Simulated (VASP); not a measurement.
# NbCo3 (Pm-3m) in VASP: relaxation of cell and atoms with PBEsol+D3(BJ)

Aim: the relaxation of cell and atoms of NbCo3 with PBEsol+D3(BJ).

Program: VASP 6.6.1. These are calculated values, not measurements. Logs are shortened: lines on timing, memory, paths and dates and some standing lists are left out, and cuts for length are marked.

### 1 The cell of the first run

The structure is cubic, space group Pm-3m (No. 221). The conventional cell has a = 3.614 Å, b = 3.614 Å, c = 3.614 Å, α = 90.00°, β = 90.00°, γ = 90.00°. Within 3.4 Å of Nb (site symmetry m-3m) lie 12 Co at 2.56 Å. Within 3.4 Å of Co (site symmetry 4/mmm) lie 4 Nb at 2.56 Å and 8 Co at 2.56 Å.

### 2 Relaxation of cell and atoms, PBEsol+D3(BJ), collinear spin, ferromagnetic start

File INCAR:

```
SYSTEM = NbCo3
  PREC = Accurate
  ENCUT = 600
  EDIFF = 1E-7
  ISMEAR = -1
  SIGMA = 0.1
  LREAL = .False.
  LASPH = .True.
  NELM = 150
  ALGO = Normal
  ISIF = 3
  LWAVE = .False.
  LCHARG = .False.
  ISPIN = 2
  MAGMOM = 0 2.5 2.5 2.5
  LORBIT = 11
  LMAXMIX = 4
  GGA = PS
  IVDW = 12
  IBRION = 2
  NSW = 80
  EDIFFG = -0.01
```

File KPOINTS:

```
regular mesh
0
Gamma
  7 7 7
  0 0 0
```

File POSCAR:

```
NbCo3
1.0
    3.6144780000      0.0000000000      0.0000000000
    0.0000000000      3.6144780000      0.0000000000
    0.0000000000      0.0000000000      3.6144780000
Nb Co
1 3
Direct
    0.0000000000      0.0000000000      0.0000000000
    0.5000000000      0.5000000000      0.0000000000
    0.5000000000      0.0000000000      0.5000000000
    0.0000000000      0.5000000000      0.5000000000
```

Potentials or basis: VASP PAW PBE potentials, release 64 (Nb_sv, Co).

Launch:

```console
$ cat potpaw_PBE.64/Nb_sv/POTCAR potpaw_PBE.64/Co/POTCAR > POTCAR
$ mpirun -np 1 vasp_std > vasp.out
```

OUTCAR:

```text
SYSTEM = NbCo3
   PREC = Accurate
   ENCUT = 600
   EDIFF = 1E-7
   ISMEAR = -1
   LREAL = .False.
   LASPH = .True.
   NELM = 150
   ISIF = 3
   ISPIN = 2
   LORBIT = 11
   GGA = PS
   IVDW = 12
   IBRION = 2
   NSW = 80
   EDIFFG = -0.01
 IVDW          = 12

 ion  position               nearest neighbor table
   1  0.000  0.000  0.000-   2 2.56   3 2.56   4 2.56   3 2.56   4 2.56   2 2.56   4 2.56   4 2.56
                             2 2.56   3 2.56   3 2.56   2 2.56
   2  0.500  0.500  0.000-   1 2.56   3 2.56   4 2.56   3 2.56   4 2.56   1 2.56   3 2.56   3 2.56
                             1 2.56   4 2.56   4 2.56   1 2.56
   3  0.500  0.000  0.500-   1 2.56   2 2.56   4 2.56   1 2.56   2 2.56   2 2.56   4 2.56   2 2.56
                             1 2.56   4 2.56   1 2.56   4 2.56
   4  0.000  0.500  0.500-   1 2.56   2 2.56   3 2.56   1 2.56   2 2.56   1 2.56   3 2.56   1 2.56
                             2 2.56   3 2.56   2 2.56   3 2.56

  LATTYP: Found a simple cubic cell.
 ALAT       =     3.6144780000

  Lattice vectors:

 A1 = (   3.6144780000,   0.0000000000,   0.0000000000)
 A2 = (   0.0000000000,   3.6144780000,   0.0000000000)
 A3 = (   0.0000000000,   0.0000000000,   3.6144780000)

Analysis of symmetry for initial positions (statically):
=====================================================================
 Subroutine PRICEL returns:
 Original cell was already a primitive cell.

 Routine SETGRP: Setting up the symmetry group for a
 simple cubic supercell.

 Subroutine GETGRP returns: Found 48 space group operations
 (whereof 48 operations were pure point group operations)
 out of a pool of 48 trial point group operations.

The static configuration has the point symmetry O_h .

Analysis of symmetry for dynamics (positions and initial velocities):
=====================================================================
 Subroutine PRICEL returns:
 Original cell was already a primitive cell.

 Routine SETGRP: Setting up the symmetry group for a
 simple cubic supercell.

 Subroutine GETGRP returns: Found 48 space group operations
 (whereof 48 operations were pure point group operations)
 out of a pool of 48 trial point group operations.

The dynamic configuration has the point symmetry O_h .

Analysis of structural, dynamic, and magnetic symmetry:
=====================================================================
 Subroutine PRICEL returns:
 Original cell was already a primitive cell.

 Routine SETGRP: Setting up the symmetry group for a
 simple cubic supercell.

 Subroutine GETGRP returns: Found 48 space group operations
 (whereof 48 operations were pure point group operations)
 out of a pool of 48 trial point group operations.

The overall configuration has the point symmetry O_h .

 Subroutine INISYM returns: Found 48 space group operations
[... 103 lines left out ...]
   ISYM   =      2    0-nonsym 1-usesym 2-fastsym
   POTIM  = 0.5000    time-step for ionic-motion
   TEBEG  =    0.0;   TEEND  =   0.0 temperature during run
   PSTRESS=    0.0 pullay stress
   NELECT =      40.0000    total number of electrons
   NUPDOWN=      -1.0000    fix difference up-down
   EMIN   =  10.00;   EMAX   =-10.00  energy-range for DOS
   EFERMI =   0.00;   METHOD = LEGACY
   ISMEAR =    -1;   SIGMA  =   0.10  broadening in eV -4-tet -1-fermi 0-gaus
   EFERMI_NEDOS =   21; number of points for ismear=-14 and -15
   IALGO  =     38    algorithm
   IMIX   =      4    mixing-type and parameters
     AMIX     =   0.40;   BMIX     =  1.00
     AMIX_MAG =   1.60;   BMIX_MAG =  1.00
  volume/ion in A,a.u.               =      11.81        79.67
  Fermi-wavevector in a.u.,A,eV,Ry     =   1.548992  2.927171 32.645505  2.399377
  Thomas-Fermi vector in A             =   2.653863
   LORBIT       =     11    0 simple, 1 ext, 2 COOP (PROOUT), +10 PAW based schemes
   GGA     = PS    functional components
   LHFCALC =     F    Hartree Fock is set to
   AEXX    =    0.0000 exact exchange contribution
   IVDW    =    12    specifies the selected vdW correction
   LEPSILON=     F    determine dielectric tensor
   LRPA    =     F    only Hartree local field effects (RPA)
 conjugate gradient relaxation of ions
 spin polarized calculation
  energy-cutoff  :      600.00
  volume of cell :       47.22
 maximum number of plane-waves:      1592
 NGX is ok and might be reduce to    30
   NGX = 15   NGY = 15   NGZ = 15

--------------------------------------- Ionic step        1  -------------------------------------------

 number of electron      40.0000016 magnetization       0.0003166

 number of electron      40.0000016 magnetization      -0.0007556

 Free energy of the ion-electron system (eV)
  ---------------------------------------------------
  ext. energy  EPLUGINS =         0.00000000
  ---------------------------------------------------
  free energy    TOTEN  =       -35.05837358 eV

  energy without entropy =      -34.91851079  energy(sigma->0) =      -34.98844218

------------------------ aborting loop because EDIFF is reached ----------------------------------------

 Edisp (eV)   -2.02306

 E8    (eV) :    -1.3768
[... 123 lines left out ...]
 number of electron      39.9999981 magnetization      -0.0000002

 number of electron      39.9999981 magnetization       0.0000003

 Free energy of the ion-electron system (eV)
  ---------------------------------------------------
  ext. energy  EPLUGINS =         0.00000000
  ---------------------------------------------------
  free energy    TOTEN  =       -35.05115482 eV

  energy without entropy =      -34.92355880  energy(sigma->0) =      -34.98735681

 E-fermi :  12.1334     XC(G=0): -13.9462

 val. band max:       12.1157788378   @ k =   0.2857   0.1429   0.0000
 cond. band min:      12.1570990957   @ k =   0.2857   0.2857   0.0000
 fundamental gap:      0.0413202579
 Fermi energy:        12.1333721350

 spin component 1

 k-point     1 :       0.0000    0.0000    0.0000
  band No.  band energies     occupation
      1     -42.4860      1.00000
      2     -18.6034      1.00000
      3     -18.6034      1.00000
      4     -18.6034      1.00000
      5       3.7122      1.00000
      6       6.5950      1.00000
[... 609 lines left out ...]
     27      16.1938      0.00000
     28      16.1938      0.00000
 Fermi energy:        12.1333721350

 spin component 2

 k-point     1 :       0.0000    0.0000    0.0000
  band No.  band energies     occupation
      1     -42.4860      1.00000
      2     -18.6034      1.00000
      3     -18.6034      1.00000
      4     -18.6034      1.00000
      5       3.7122      1.00000
      6       6.5950      1.00000
[... 644 lines left out ...]
  FREE ENERGIE OF THE ION-ELECTRON SYSTEM (eV)
  ---------------------------------------------------
  free  energy   TOTEN  =       -37.1822700075 eV

  energy  without entropy=      -37.0546739853  energy(sigma->0) =      -37.11847200

 reached required accuracy - stopping structural energy minimisation

 total charge

# of ion       s       p       d       tot
------------------------------------------
    1        2.261   6.059   2.501  10.821
    2        0.535   0.582   7.399   8.515
    3        0.535   0.582   7.399   8.515
    4        0.535   0.582   7.399   8.515
--------------------------------------------------
tot          3.866   7.804  24.697  36.367

 magnetization (x)

# of ion       s       p       d       tot
------------------------------------------
    1        0.000   0.000   0.000   0.000
    2       -0.000  -0.000  -0.000  -0.000
    3       -0.000  -0.000  -0.000  -0.000
    4       -0.000  -0.000  -0.000  -0.000
--------------------------------------------------
tot          0.000   0.000  -0.000   0.000
```

It took 4.6 min on 1 thread of Intel Xeon Platinum 8259CL at 2.50GHz (Skylake/Cascade Lake), shared host; peak memory 0.23 GiB.

What came out:

```yaml
Free_energy: -37.1823 eV
Relaxed_volume: 11.21 Å³/atom
Relaxed_cell: a = 3.553 Å, b = 3.553 Å, c = 3.553 Å, α = 90.00°, β = 90.00°, γ = 90.00°
Space_group_after_relaxing_to_0.1_Å: Pm-3m (No. 221)
Energy_gained_by_relaxing: 25.2 meV/atom
Ionic_steps: 4
Pressure_after_relaxing: -0.1 GPa
Band_gap_on_the_k_mesh: zero (filled and empty bands overlap)
Net_moment: 0.00 μB per cell
Valence_electrons_inside_the_program's_atomic_spheres: Nb 10.82; Co 8.52
Dispersion_energy_per_atom: -0.533 eV
```

The path:
```csv
step,energy change (eV),largest force (eV/Å),pressure (GPa),volume (Å³)
1,0.0000,0.0000,-12.88,47.22
2,0.2295,0.0000,30.20,41.03
3,-0.1008,0.0000,-0.35,44.89
4,-0.1008,0.0000,-0.06,44.84
```

Final structure:
```xyz
4
Lattice="3.5527 0.0000 0.0000 0.0000 3.5527 0.0000 0.0000 0.0000 3.5527" Properties=species:S:1:pos:R:3 pbc="T T T"
Nb    0.0000    0.0000    0.0000
Co    1.7764    1.7764    0.0000
Co    1.7764    0.0000    1.7764
Co    0.0000    1.7764    1.7764
```

Levels at points of the mesh, in eV from the Fermi level:
Spin up:
| k point | band 18 | band 19 | band 20 | band 21 | band 22 | band 23 |
| --- | --- | --- | --- | --- | --- | --- |
| (0.00, 0.00, 0.00) | 0.55 | 0.55 | 0.55 | 2.53 | 2.53 | 3.41 |
Spin down:
```
           k point  band 18  band 19  band 20  band 21  band 22  band 23
(0.00, 0.00, 0.00)     0.55     0.55     0.55     2.53     2.53     3.41
```

Caveat: the moments typed at the start vanished in this run; the PAW data sets were made with another functional, which shifts forces and pressure a little.

The gap in the log of VASP goes by the Fermi energy; the results here count the filled bands.